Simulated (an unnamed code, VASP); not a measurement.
# BaAs2Pd2: VASP beside the unnamed code, part 2 of 2

Wanted: the spread between two codes on one cell, functional and k mesh. The cell is taken from a series of VASP runs on this material, whose earlier steps may have relaxed, scaled or displaced it; both programs get it as it stands.

VASP 6.6.1 and the unnamed code.

So far: The structure; the unnamed code: relaxation of cell and atoms, PBE.

## 3. VASP: relaxation of cell and atoms, PBE

Level of this step: PBE; plane waves and PAW (Ba_sv, Pd, As) (VASP).

The same cell, functional, mesh and smearing now go to VASP, with its own data sets and cutoff.

Lines of VASP's logs that name or quote its potential files are left out.

The input, INCAR:

```
SYSTEM = BaAs2Pd2
PREC = Accurate
ENCUT = 450
EDIFF = 1E-06
NELM = 100
ISMEAR = 1
SIGMA = 0.15
LREAL = .FALSE.
ALGO = Normal
GGA = PE
NBANDS = 26
LASPH = .TRUE.
LORBIT = 11
LWAVE = .FALSE.
LCHARG = .FALSE.
KPAR = 8
IBRION = 2
NSW = 50
ISIF = 3
EDIFFG = -0.006
```

The input, POSCAR:

```
BaAs2Pd2
1.0
   -2.2652941320      2.2652941320      5.3353765615
    2.2652941320     -2.2652941320      5.3353765615
    2.2652941320      2.2652941320     -5.3353765615
Ba Pd As
1 2 2
Direct
    0.0000000000      0.0000000000      0.0000000000
    0.7500000000      0.2500000000      0.5000000000
    0.2500000000      0.7500000000      0.5000000000
    0.3675403671      0.3675403671      0.0000000000
    0.6324596329      0.6324596329      0.0000000000
```

The input, KPOINTS:

```
Automatic mesh
0
Gamma
10 10 10
0 0 0
```

PAW data sets: Ba_sv, Pd and As (PBE family, release 64).

Run with:

```bash
> mpirun -np 8 vasp_std
```

Numbers of over 12 decimals in the logs are rounded to 6 here.

What it wrote:

```text
[banner, memory and clock lines left out]
running    8 mpi-ranks, on    1 nodes
 distrk:  each k-point on    1 cores,    8 groups
 distr:  one band on    1 cores,    1 groups

 POSCAR found type information on POSCAR BaPdAs
 POSCAR found :  3 types and       5 ions
|                                                                             |
|           W    W    AA    RRRRR   N    N  II  N    N   GGGG   !!!           |
|           W    W   A  A   R    R  NN   N  II  NN   N  G    G  !!!           |
|           W    W  A    A  R    R  N N  N  II  N N  N  G       !!!           |
|           W WW W  AAAAAA  RRRRR   N  N N  II  N  N N  G  GGG   !            |
|           WW  WW  A    A  R   R   N   NN  II  N   NN  G    G                |
|           W    W  A    A  R    R  N    N  II  N    N   GGGG   !!!           |
|                                                                             |
|     For optimal performance we recommend to set                             |
|       NCORE = 2 up to number-of-cores-per-socket                            |
|     NCORE specifies how many cores store one orbital (NPAR=cpu/NCORE).      |
|     This setting can greatly improve the performance of VASP for DFT.       |
|     The default, NCORE=1 might be grossly inefficient on modern             |
|     multi-core architectures or massively parallel machines. Do your        |
|     Unfortunately you need to use the default for GW and RPA                |
|     calculations (for HF NCORE is supported but not extensively tested      |
|     yet).                                                                   |
|                                                                             |

 LDA part: xc-table for (Slater+PW92), standard interpolation
 POSCAR, INCAR and KPOINTS ok, starting setup
 FFT: planning ... GRIDC
 FFT: planning ... GRID_SOFT
 FFT: planning ... GRID
 WAVECAR not read
 entering main loop
       N       E                     dE             d eps       ncg     rms          rms(c)
DAV:   1     0.211588477396E+03    0.21159E+03   -0.17145E+04  5304   0.124E+03
DAV:   2    -0.138795935529E+02   -0.22547E+03   -0.21892E+03  6152   0.257E+02
DAV:   3    -0.256855782096E+02   -0.11806E+02   -0.11657E+02  7040   0.561E+01
DAV:   4    -0.259077786551E+02   -0.22220E+00   -0.22178E+00  7248   0.745E+00
DAV:   5    -0.259124704038E+02   -0.46917E-02   -0.46898E-02  7416   0.879E-01    0.977E+00
DAV:   6    -0.255904421335E+02    0.32203E+00   -0.38881E+00  6114   0.144E+01    0.553E+00
DAV:   7    -0.254370001870E+02    0.15344E+00   -0.77184E-01  6020   0.731E+00    0.337E+00
DAV:   8    -0.254232286582E+02    0.13772E-01   -0.10687E-01  6458   0.167E+00    0.500E-01
DAV:   9    -0.254176512436E+02    0.55774E-02   -0.22405E-02  5912   0.114E+00    0.177E-01
DAV:  10    -0.254179572800E+02   -0.30604E-03   -0.37243E-03  6544   0.304E-01    0.713E-02
DAV:  11    -0.254180012192E+02   -0.43939E-04   -0.13500E-04  6246   0.667E-02    0.255E-02
DAV:  12    -0.254180010356E+02    0.18359E-06   -0.53074E-05  6474   0.545E-02    0.547E-03
DAV:  13    -0.254180029739E+02   -0.19383E-05   -0.67101E-06  6118   0.200E-02    0.380E-03
DAV:  14    -0.254180026291E+02    0.34480E-06   -0.88332E-07  3828   0.673E-03
   1 F= -.25418003E+02 E0= -.25418947E+02  d E =-.254180E+02
 curvature:   0.00 expect dE= 0.000E+00 dE for cont linesearch  0.000E+00
 trial: gam= 0.00000 g(F)=  0.349E-05 g(S)=  0.378E-06 ort = 0.000E+00 (trialstep = 0.100E+01)
 search vector abs. value=  0.387E-05
 bond charge predicted
       N       E                     dE             d eps       ncg     rms          rms(c)
DAV:   1    -0.254180105068E+02   -0.75328E-05   -0.16202E-04  5564   0.820E-02    0.153E-02
DAV:   2    -0.254180075352E+02    0.29715E-05   -0.36300E-05  5988   0.478E-02    0.785E-03
DAV:   3    -0.254180059858E+02    0.15494E-05   -0.42861E-06  5338   0.174E-02    0.318E-03
DAV:   4    -0.254180054092E+02    0.57667E-06   -0.10826E-06  3114   0.485E-03
   2 F= -.25418005E+02 E0= -.25418948E+02  d E =-.278003E-05
 trial-energy change:   -0.000003  1 .order   -0.000003   -0.000004   -0.000003
 step:   3.4051(harm=  3.4051)  dis= 0.00099  next Energy=   -25.418009 (dE=-0.658E-05)
 reached required accuracy - stopping structural energy minimisation
```

OUTCAR, selected parts (step 3):

```text
ion  position               nearest neighbor table
   1  0.000  0.000  0.000-   2 3.50   3 3.50   2 3.50   3 3.50   2 3.50   3 3.50   2 3.50   3 3.50
                             5 3.50   4 3.50   5 3.50   4 3.50   5 3.50   4 3.50   5 3.50   4 3.50
   2  0.750  0.250  0.500-   4 2.59   5 2.59   4 2.59   5 2.59   3 3.20   3 3.20   3 3.20   3 3.20
                             1 3.50   1 3.50   1 3.50   1 3.50
   3  0.250  0.750  0.500-   4 2.59   5 2.59   4 2.59   5 2.59   2 3.20   2 3.20   2 3.20   2 3.20
                             1 3.50   1 3.50   1 3.50   1 3.50
   4  0.368  0.368  0.000-   2 2.59   3 2.59   3 2.59   2 2.59   5 2.83   1 3.50   1 3.50   1 3.50
                             1 3.50
   5  0.632  0.632  0.000-   3 2.59   2 2.59   2 2.59   3 2.59   4 2.83   1 3.50   1 3.50   1 3.50
                             1 3.50

  LATTYP: Found a body centered tetragonal cell.
 ALAT       =     4.5305882640
 C/A-ratio  =     2.3552687866

 Subroutine GETGRP returns: Found 16 space group operations
 (whereof 16 operations were pure point group operations)

The static configuration has the point symmetry D_4h.

 Found    102 irreducible k-points:

   k-points           NKPTS =    102   k-points in BZ     NKDIM =    102   number of bands    NBANDS=     26

   dimension x,y,z NGX =    48 NGY =   48 NGZ =   48
   dimension x,y,z NGXF=    96 NGYF=   96 NGZF=   96

   ENCUT  =  450.0 eV  33.07 Ry    5.75 a.u.  10.76 10.76 10.76*2*pi/ulx,y,z

   NELECT =      40.0000    total number of electrons

 k-points in reciprocal lattice and weights: Automatic mesh
   0.00000000  0.00000000  0.00000000       0.001
   0.10000000 -0.00000000  0.00000000       0.008
   0.20000000 -0.00000000  0.00000000       0.008
   0.30000000  0.00000000  0.00000000       0.008
   0.40000000 -0.00000000  0.00000000       0.008
   0.50000000  0.00000000  0.00000000       0.004
   0.10000000  0.10000000  0.00000000       0.008
   0.20000000  0.10000000  0.00000000       0.016
   0.30000000  0.10000000  0.00000000       0.016
[...]
-0.40000000 -0.40000000  0.40000000       0.002
   0.50000000  0.50000000  0.50000000       0.001

 average (electrostatic) potential at core
       1 -33.6713       2 -74.7155       3 -74.7155       4 -49.0946       5 -49.0946

 E-fermi :   5.8472

 k-point     1 :       0.0000    0.0000    0.0000
  band No.  band energies     occupation
    ...
     15       3.7217      2.00000
     16       3.8311      2.00000
     17       4.3586      2.00000
     18       4.3586      2.00000
     19       4.5125      2.00000
     20       6.4960     -0.00000
     21       6.6630     -0.00000
     22       6.6630     -0.00000
     23       8.2180     -0.00000
     24       9.2199      0.00000
    ...

 k-point     2 :       0.1000   -0.0000    0.0000
  band No.  band energies     occupation
    ...
     15       3.6671      2.00000
     16       3.8317      2.00000
     17       4.0872      2.00000
     18       4.2158      2.00000
     19       4.8303      2.00000
     20       6.0477     -0.06759
     21       6.5642     -0.00000
     22       7.0896     -0.00000
     23       8.4961     -0.00000
     24       9.3353      0.00000
    ...

 k-point     3 :       0.2000   -0.0000    0.0000
  band No.  band energies     occupation
    ...
     16       3.7734      2.00000
     17       3.7906      2.00000
     18       3.9289      2.00000
     19       5.2249      2.00000
     20       5.6994      2.04700
     21       6.3948     -0.00000
     22       7.5975     -0.00000
     23       8.6648     -0.00000
     24       9.3208      0.00000
     25       9.9736      0.00000
    ...

  Total        0.0022924      0.0022924      0.0048024      0.0000000      0.0000000      0.0000000
  in kB        0.0335333      0.0335333      0.0702511      0.0000000      0.0000000      0.0000000
  external PRESSURE =       0.0457726 kB  Pullay stress =       0.0000000 kB

  energy-cutoff  :      450.00
  volume of cell :      109.53
      direct lattice vectors                 reciprocal lattice vectors
    -2.265366558  2.265366558  5.335590062     0.000000000  0.220714832  0.093710348
     2.265366558 -2.265366558  5.335590062     0.220714832  0.000000000  0.093710348
     2.265366558  2.265366558 -5.335590062     0.220714832  0.220714832  0.000000000

 POSITION                                       TOTAL-FORCE (eV/Angst)
 -----------------------------------------------------------------------------------
      0.00000      0.00000     10.67118        -0.000000     -0.000000      0.000000
      0.00000      2.26537      2.66780        -0.000000     -0.000000      0.000000
      2.26537      0.00000      2.66780        -0.000000     -0.000000      0.000000
      2.26537      2.26537     -1.41321        -0.000000     -0.000000      0.004124
      2.26537      2.26537      1.41321         0.000000      0.000000     -0.004124
 -----------------------------------------------------------------------------------
    total drift:                                0.000000     -0.000000      0.000000

  FREE ENERGIE OF THE ION-ELECTRON SYSTEM (eV)
  ---------------------------------------------------
  free  energy   TOTEN  =       -25.4180054092 eV

  energy  without entropy=      -25.4208335175  energy(sigma->0) =      -25.41894811

 reached required accuracy - stopping structural energy minimisation

 total charge
# of ion       s       p       d       tot
------------------------------------------
    1        2.011   5.603   0.351   7.965
    2        0.442   0.421   8.593   9.456
    3        0.442   0.421   8.593   9.456
    4        1.237   1.407   0.055   2.699
    5        1.237   1.407   0.055   2.699
--------------------------------------------------
tot          5.369   9.259  17.647  32.274

[... 3 further parts left out ...]
```

CONTCAR:

```
BaAs2Pd2
   1.00000000000000
    -2.2653665576094766    2.2653665576094766    5.3355900615275003
     2.2653665576094766   -2.2653665576094766    5.3355900615275003
     2.2653665576094766    2.2653665576094766   -5.3355900615275003
  Ba              Pd              As
     1     2     2
Direct
     1.0000000000000000    1.0000000000000000    0.0000000000000000
     0.7500000000000000    0.2500000000000000    0.5000000000000000
     0.2500000000000000    0.7500000000000000    0.5000000000000000
     0.3675675571891281    0.3675675571891281    1.0000000000000000
     0.6324324428108719    0.6324324428108719    1.0000000000000000
```

## 4. Comparison

Known differences besides the potentials themselves: both relaxations stop at a tolerance, which leaves soft axes loose, and VASP keeps its plane-wave basis; the data sets hold 76 valence electrons in the unnamed code (default PAW (the set named soft_2) files) and 40 in VASP; the cutoff is 420 eV in the unnamed code and 450 eV in VASP; the unnamed code adds a Pulay correction to the stress that steers its cell, VASP none. Total energies have different zeros and are not compared.

The two programs side by side:

```csv
quantity,unnamed code,VASP,difference
volume (Å³),108.67,109.53,-0.78 %
"edge a after relaxation, in the typed setting (Å)",6.195,6.223,-0.45 %
```

The walks stopped with 0.00 GPa left in the unnamed code and 0.00 GPa in VASP; each walk ends within a tolerance, so the volume difference is uncertain by about these residues over the bulk modulus, most in soft cells.

## 5. Outcome

| Quantity | Value |
| --- | --- |
| difference in volume (relaxation of cell and atoms, PBE) | -0.78 % |

The difference in volume is -0.78 % (relaxation of cell and atoms, PBE), within the 1.2 % picked in this series as the mark of a large difference, as far as the stopping tolerances let one tell. How closely two codes agree says nothing of how well the functional describes the real material.

[Lines on the potential files, build, host, timing and source positions are cut from VASP's logs without a mark.]

[Logs are printed without paths, hosts, clocks, repeated set-up lines and the standing remarks that a program may print on its own settings, such as how far it seeks lower states.]

[Hosts, paths, dates, database ids (printed as entryN), source tags and the programs' standing remarks are cut or masked in the printed files.]
